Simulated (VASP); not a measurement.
# ScZn (Pm-3m) in VASP: further runs

ScZn is run at these levels: LDA, PBEsol+D3(BJ), PBEsol; tasks: single point.

All numbers are computed with VASP 6.6.1; they aren't measurements. Logs are shortened: lines on timing, memory, paths and dates and some standing lists are left out, and cuts for length are marked.

## (1) The cell of the first run

It takes space group Pm-3m (No. 221, cubic). The conventional cell has a = 3.258 Å, b = 3.258 Å, c = 3.258 Å, α = 90.00°, β = 90.00°, γ = 90.00°. Sc (site symmetry m-3m) has 8 Zn at 2.82 Å and 6 Sc at 3.26 Å within 3.7 Å. Within 3.7 Å of Zn (site symmetry m-3m) lie 8 Sc at 2.82 Å and 6 Zn at 3.26 Å.

## (2) Single point, LDA

INCAR

```
SYSTEM = ScZn
ALGO = Normal
EDIFF = 1E-6
ENCUT = 500
GGA = CA
GGA_COMPAT = .FALSE.
ISIF = 2
ISMEAR = 1
LASPH = .TRUE.
LCHARG = .TRUE.
LELF = .TRUE.
LREAL = .FALSE.
LVHAR = .TRUE.
LWAVE = .FALSE.
NBANDS = 18
NELM = 120
PREC = Accurate
SIGMA = 0.1
```

KPOINTS

```
k-points
0
G
  10 10 10
  0 0 0
```

POSCAR

```
ScZn
1.0
    3.2578113189      0.0000000000      0.0000000000
    0.0000000000      3.2578113189      0.0000000000
    0.0000000000      0.0000000000      3.2578113189
Sc Zn
1 1
Direct
    0.0000000000      0.0000000000      0.0000000000
    0.5000000000      0.5000000000      0.5000000000
```

Potentials or basis: VASP PAW LDA potentials, release 64 (Sc_sv, Zn).

The run is started by

```console
$ cat potpaw_LDA.64/Sc_sv/POTCAR potpaw_LDA.64/Zn/POTCAR > POTCAR
$ mpirun -np 1 vasp_std > vasp.out
```

OUTCAR:

```text
SYSTEM = ScZn
   EDIFF = 1E-6
   ENCUT = 500
   GGA = CA
   ISIF = 2
   ISMEAR = 1
   LASPH = .TRUE.
   LREAL = .FALSE.
   NELM = 120
   PREC = Accurate

 ion  position               nearest neighbor table
   1  0.000  0.000  0.000-   2 2.82   2 2.82   2 2.82   2 2.82   2 2.82   2 2.82   2 2.82   2 2.82

   2  0.500  0.500  0.500-   1 2.82   1 2.82   1 2.82   1 2.82   1 2.82   1 2.82   1 2.82   1 2.82

  LATTYP: Found a simple cubic cell.
 ALAT       =     3.2578113189

  Lattice vectors:

 A1 = (   3.2578113189,   0.0000000000,   0.0000000000)
 A2 = (   0.0000000000,   3.2578113189,   0.0000000000)
 A3 = (   0.0000000000,   0.0000000000,   3.2578113189)

Analysis of symmetry for initial positions (statically):
=====================================================================
 Subroutine PRICEL returns:
 Original cell was already a primitive cell.

 Routine SETGRP: Setting up the symmetry group for a
 simple cubic supercell.

 Subroutine GETGRP returns: Found 48 space group operations
 (whereof 48 operations were pure point group operations)
 out of a pool of 48 trial point group operations.

The static configuration has the point symmetry O_h .

Analysis of symmetry for dynamics (positions and initial velocities):
=====================================================================
 Subroutine PRICEL returns:
 Original cell was already a primitive cell.

 Routine SETGRP: Setting up the symmetry group for a
 simple cubic supercell.

 Subroutine GETGRP returns: Found 48 space group operations
 (whereof 48 operations were pure point group operations)
 out of a pool of 48 trial point group operations.

The dynamic configuration has the point symmetry O_h .

 Subroutine INISYM returns: Found 48 space group operations
 (whereof 48 operations are pure point group operations),
 and found     1 'primitive' translations

----------------------------------------------------------------------------------------

                                     Primitive cell

  volume of cell :      34.5762

  direct lattice vectors                    reciprocal lattice vectors
     3.257811319  0.000000000  0.000000000     0.306954548  0.000000000  0.000000000
     0.000000000  3.257811319  0.000000000     0.000000000  0.306954548  0.000000000
     0.000000000  0.000000000  3.257811319     0.000000000  0.000000000  0.306954548

  length of vectors
     3.257811319  3.257811319  3.257811319     0.306954548  0.306954548  0.306954548

  position of ions in fractional coordinates (direct lattice)
     0.000000000  0.000000000  0.000000000
     0.500000000  0.500000000  0.500000000

  ion indices of the primitive-cell ions
   primitive index   ion index
                 1           1
                 2           2

----------------------------------------------------------------------------------------

 KPOINTS: k-points

Automatic generation of k-mesh.
 Grid dimensions read from file:
 generate k-points for:   10   10   10

 Generating k-lattice:

  Cartesian coordinates                     Fractional coordinates (reciprocal lattice)
     0.030695455  0.000000000  0.000000000     0.100000000  0.000000000  0.000000000
     0.000000000  0.030695455  0.000000000     0.000000000  0.100000000  0.000000000
     0.000000000  0.000000000  0.030695455     0.000000000  0.000000000  0.100000000

  Length of vectors
     0.030695455  0.030695455  0.030695455

  Shift w.r.t. Gamma in fractional coordinates (k-lattice)
     0.000000000  0.000000000  0.000000000

 Subroutine IBZKPT returns following result:
 ===========================================

 Found     56 irreducible k-points:

 Following reciprocal coordinates:
            Coordinates               Weight
  0.000000  0.000000  0.000000      1.000000
  0.100000  0.000000  0.000000      6.000000
  0.200000  0.000000  0.000000      6.000000
  0.300000  0.000000  0.000000      6.000000
  0.400000  0.000000  0.000000      6.000000
  0.500000  0.000000  0.000000      3.000000
[... 16 lines left out ...]
  0.200000  0.100000  0.100000     24.000000
  0.300000  0.100000  0.100000     24.000000
 [... further k-points ...]
   k-points           NKPTS =     56   k-points in BZ     NKDIM =     56   number of bands    NBANDS=     18
   number of dos      NEDOS =    301   number of ions     NIONS =      2
   total plane-waves  NPLWV =  13824
   dimension x,y,z NGX =    24 NGY =   24 NGZ =   24
   dimension x,y,z NGXF=    48 NGYF=   48 NGZF=   48
   ions per type =               1   1
   NGX,Y,Z   is equivalent  to a cutoff of  12.25, 12.25, 12.25 a.u.
   NGXF,Y,Z  is equivalent  to a cutoff of  24.49, 24.49, 24.49 a.u.
 SYSTEM =  ScZn
   PREC   = accura    normal or accurate (medium, high low for compatibility)
   ISTART =      0    job   : 0-new  1-cont  2-samecut
   ICHARG =      2    charge: 1-file 2-atom 10-const
   ISPIN  =      1    spin polarized calculation?
   LNONCOLLINEAR =      F non collinear calculations
   LSORBIT =      F    spin-orbit coupling
   LASPH  =      T    aspherical Exc in radial PAW
   ENCUT  =  500.0 eV  36.75 Ry    6.06 a.u.   5.94  5.94  5.94*2*pi/ulx,y,z
   NELM   =    120;   NELMIN=  2; NELMDL= -5     # of ELM steps
   EDIFF  = 0.1E-05   stopping-criterion for ELM
   LREAL  =      F    real-space projection
   EDIFFG = 0.1E-04   stopping-criterion for IOM
   NSW    =      0    number of steps for IOM
   IBRION =     -1    ionic relax: 0-MD 1-quasi-New 2-CG
   NFREE  =      0    steps in history (QN), initial steepest desc. (CG)
   ISIF   =      2    stress and relaxation
   ISYM   =      2    0-nonsym 1-usesym 2-fastsym
   POTIM  = 0.5000    time-step for ionic-motion
   TEBEG  =    0.0;   TEEND  =   0.0 temperature during run
   PSTRESS=    0.0 pullay stress
   NELECT =      23.0000    total number of electrons
   NUPDOWN=      -1.0000    fix difference up-down
   EMIN   =  10.00;   EMAX   =-10.00  energy-range for DOS
   EFERMI =   0.00;   METHOD = LEGACY
   ISMEAR =     1;   SIGMA  =   0.10  broadening in eV -4-tet -1-fermi 0-gaus
   EFERMI_NEDOS =   21; number of points for ismear=-14 and -15
   IALGO  =     38    algorithm
   IMIX   =      4    mixing-type and parameters
     AMIX     =   0.40;   BMIX     =  1.00
     AMIX_MAG =   1.60;   BMIX_MAG =  1.00
  volume/ion in A,a.u.               =      17.29       116.67
  Fermi-wavevector in a.u.,A,eV,Ry     =   1.429085  2.700580 27.786975  2.042285
  Thomas-Fermi vector in A             =   2.549077
   LORBIT       =      0    0 simple, 1 ext, 2 COOP (PROOUT), +10 PAW based schemes
   GGA     = CA    functional components
   LHFCALC =     F    Hartree Fock is set to
   AEXX    =    0.0000 exact exchange contribution
   IVDW    =     0    specifies the selected vdW correction
   LEPSILON=     F    determine dielectric tensor
   LRPA    =     F    only Hartree local field effects (RPA)
 non-spin polarized calculation
 Methfessel and Paxton  Order N= 1 SIGMA  =   0.10
  energy-cutoff  :      500.00
  volume of cell :       34.58
 maximum number of plane-waves:       912
 NGX is ok and might be reduce to    24
   NGX = 11   NGY = 11   NGZ = 11

 number of electron      22.9999999 magnetization

 Free energy of the ion-electron system (eV)
  ---------------------------------------------------
  ext. energy  EPLUGINS =         0.00000000
  ---------------------------------------------------
  free energy    TOTEN  =        -9.39590455 eV

  energy without entropy =       -9.39522130  energy(sigma->0) =       -9.39567680

 E-fermi :   3.9580     XC(G=0): -11.5040

 val. band max:        3.9492327318   @ k =   0.1000   0.0000   0.0000
 cond. band min:       3.9612868538   @ k =   0.5000   0.3000   0.1000
 fundamental gap:      0.0120541220
 Fermi energy:         3.9580137730

 k-point     1 :       0.0000    0.0000    0.0000
  band No.  band energies     occupation
      1     -44.8935      2.00000
      2     -23.7719      2.00000
      3     -23.7719      2.00000
      4     -23.7719      2.00000
      5      -3.9692      2.00000
      6      -3.4536      2.00000
[... 10 lines left out ...]
     17       9.7442      0.00000
     18       9.7442      0.00000

 k-point     2 :       0.1000    0.0000    0.0000
  band No.  band energies     occupation
      1     -44.8912      2.00000
      2     -23.7963      2.00000
      3     -23.7699      2.00000
      4     -23.7699      2.00000
      5      -3.8102      2.00000
      6      -3.4433      2.00000
[... 10 lines left out ...]
     17      10.2076      0.00000
     18      10.2076      0.00000

 k-point     3 :       0.2000    0.0000    0.0000
  band No.  band energies     occupation
      1     -44.8854      2.00000
      2     -23.8596      2.00000
      3     -23.7647      2.00000
      4     -23.7647      2.00000
      5      -3.4520      2.00000
      6      -3.4160      2.00000
[... 10 lines left out ...]
     17      11.2432      0.00000
     18      11.2432      0.00000

 k-point     4 :       0.3000    0.0000    0.0000
  band No.  band energies     occupation
      1     -44.8781      2.00000
      2     -23.9368      2.00000
      3     -23.7582      2.00000
      4     -23.7582      2.00000
      5      -3.3821      2.00000
      6      -3.3318      2.00000
[... 375 lines left out ...]
      4     -23.7902      2.00000
      5      -3.5122      2.00000
      6      -3.3974      2.00000
[... 10 lines left out ...]
     17       9.8611      0.00000
     18       9.9621      0.00000

 k-point    23 :       0.2000    0.1000    0.1000
  band No.  band energies     occupation
      1     -44.8810      2.00000
      2     -23.8545      2.00000
      3     -23.7874      2.00000
      4     -23.7848      2.00000
      5      -3.3747      2.00000
      6      -3.3509      2.00000
[... 10 lines left out ...]
     17      10.6272      0.00000
     18      10.8042      0.00000

 k-point    24 :       0.3000    0.1000    0.1000
  band No.  band energies     occupation
      1     -44.8738      2.00000
      2     -23.9306      2.00000
      3     -23.7801      2.00000
      4     -23.7780      2.00000
      5      -3.3465      2.00000
      6      -3.2836      2.00000
[... 10 lines left out ...]
     17      11.4926      0.00000
     18      11.8612      0.00000

 [... further k-points ...]

------------------------ aborting loop because EDIFF is reached ----------------------------------------

  FORCE on cell =-STRESS in cart. coord.  units (eV):
  Direction    XX          YY          ZZ          XY          YZ          ZX
  --------------------------------------------------------------------------------------
  -------------------------------------------------------------------------------------
  Total        0.0650183      0.0650183      0.0650183     -0.0000000      0.0000000     -0.0000000
  in kB        3.0127872      3.0127872      3.0127872     -0.0000000      0.0000000     -0.0000000
  external PRESSURE =       3.0127872 kB  Pullay stress =       0.0000000 kB

 VOLUME and BASIS-vectors are now :
 -----------------------------------------------------------------------------
  energy-cutoff  :      500.00
  volume of cell :       34.58
      direct lattice vectors                 reciprocal lattice vectors
     3.257811319  0.000000000  0.000000000     0.306954548  0.000000000  0.000000000
     0.000000000  3.257811319  0.000000000     0.000000000  0.306954548  0.000000000
     0.000000000  0.000000000  3.257811319     0.000000000  0.000000000  0.306954548

 POSITION                                       TOTAL-FORCE (eV/Angst)
 -----------------------------------------------------------------------------------
      0.00000      0.00000      0.00000         0.000000      0.000000      0.000000
      1.62891      1.62891      1.62891         0.000000      0.000000      0.000000
 -----------------------------------------------------------------------------------
    total drift:                                0.000000      0.000000     -0.000000

  FREE ENERGIE OF THE ION-ELECTRON SYSTEM (eV)
  ---------------------------------------------------
  free  energy   TOTEN  =        -9.3959045512 eV

  energy  without entropy=       -9.3952213024  energy(sigma->0) =       -9.39567680
```

Run time: 38 s. Hardware: 1 thread of Intel Xeon 8259CL, shared host; peak memory 0.15 GiB.

Results:

```yaml
Free_energy: -9.3959 eV
Pressure: 0.3 GPa
Band_gap_on_the_k_mesh: zero (an odd number of electrons rules out a gap without spin polarisation)
```

## (3) Single point, PBEsol+D3(BJ)

This run uses another cell than the first one, of 17.21 Å³/atom.

INCAR

```
PREC = Accurate
ENCUT = 500
EDIFF = 1E-6
ISMEAR = 1
SIGMA = 0.1
LREAL = F
LASPH = T
NELM = 120
ALGO = Normal
ISIF = 2
LWAVE = F
LCHARG = F
GGA = PS
IVDW = 12
NBANDS = 18
GGA_COMPAT = F
```

KPOINTS

```
Automatic mesh
0
Gamma
  10 10 10
```

POSCAR

```
ScZn
1.0
    3.2527885355      0.0000000000      0.0000000000
    0.0000000000      3.2527885355      0.0000000000
    0.0000000000      0.0000000000      3.2527885355
Sc Zn
1 1
Direct
    0.0000000000      0.0000000000      0.0000000000
    0.5000000000      0.5000000000      0.5000000000
```

Potentials or basis: VASP PAW PBE potentials, release 64 (Sc_sv, Zn).

The run is started by

```console
$ cat potpaw_PBE.64/Sc_sv/POTCAR potpaw_PBE.64/Zn/POTCAR > POTCAR
$ mpirun -np 1 vasp_std > vasp.out
```

It took 36 s on 1 thread of Intel Xeon 8259CL, shared host; peak memory 0.17 GiB.

It converged, with:

| Property | Result |
| --- | --- |
| Free energy | -9.8103 eV |
| Pressure | 0.2 GPa |
| Band gap on the k mesh | zero (an odd number of electrons rules out a gap without spin polarisation) |
| Dispersion energy per atom | -0.437 eV |

Levels at points of the mesh, in eV from the Fermi level:
```
           k point  band 9  band 10  band 11  band 12  band 13  band 14  band 15  band 16
(0.00, 0.00, 0.00)   -6.96    -6.96     0.06     0.06     3.22     3.22     3.22     5.81
(0.50, 0.00, 0.00)   -6.93    -4.46    -3.81     0.34     1.29     1.29     3.24     4.32
(0.50, 0.50, 0.00)   -6.76    -3.70    -0.57    -0.57     0.31     2.32     2.32     4.02
(0.50, 0.50, 0.50)   -6.75    -1.89    -1.89    -1.89     1.12     4.09     4.09     5.47
```

Caveat: the PAW data sets were made with another functional, which shifts forces and pressure a little.

(Part 1 of 2 ends here.)
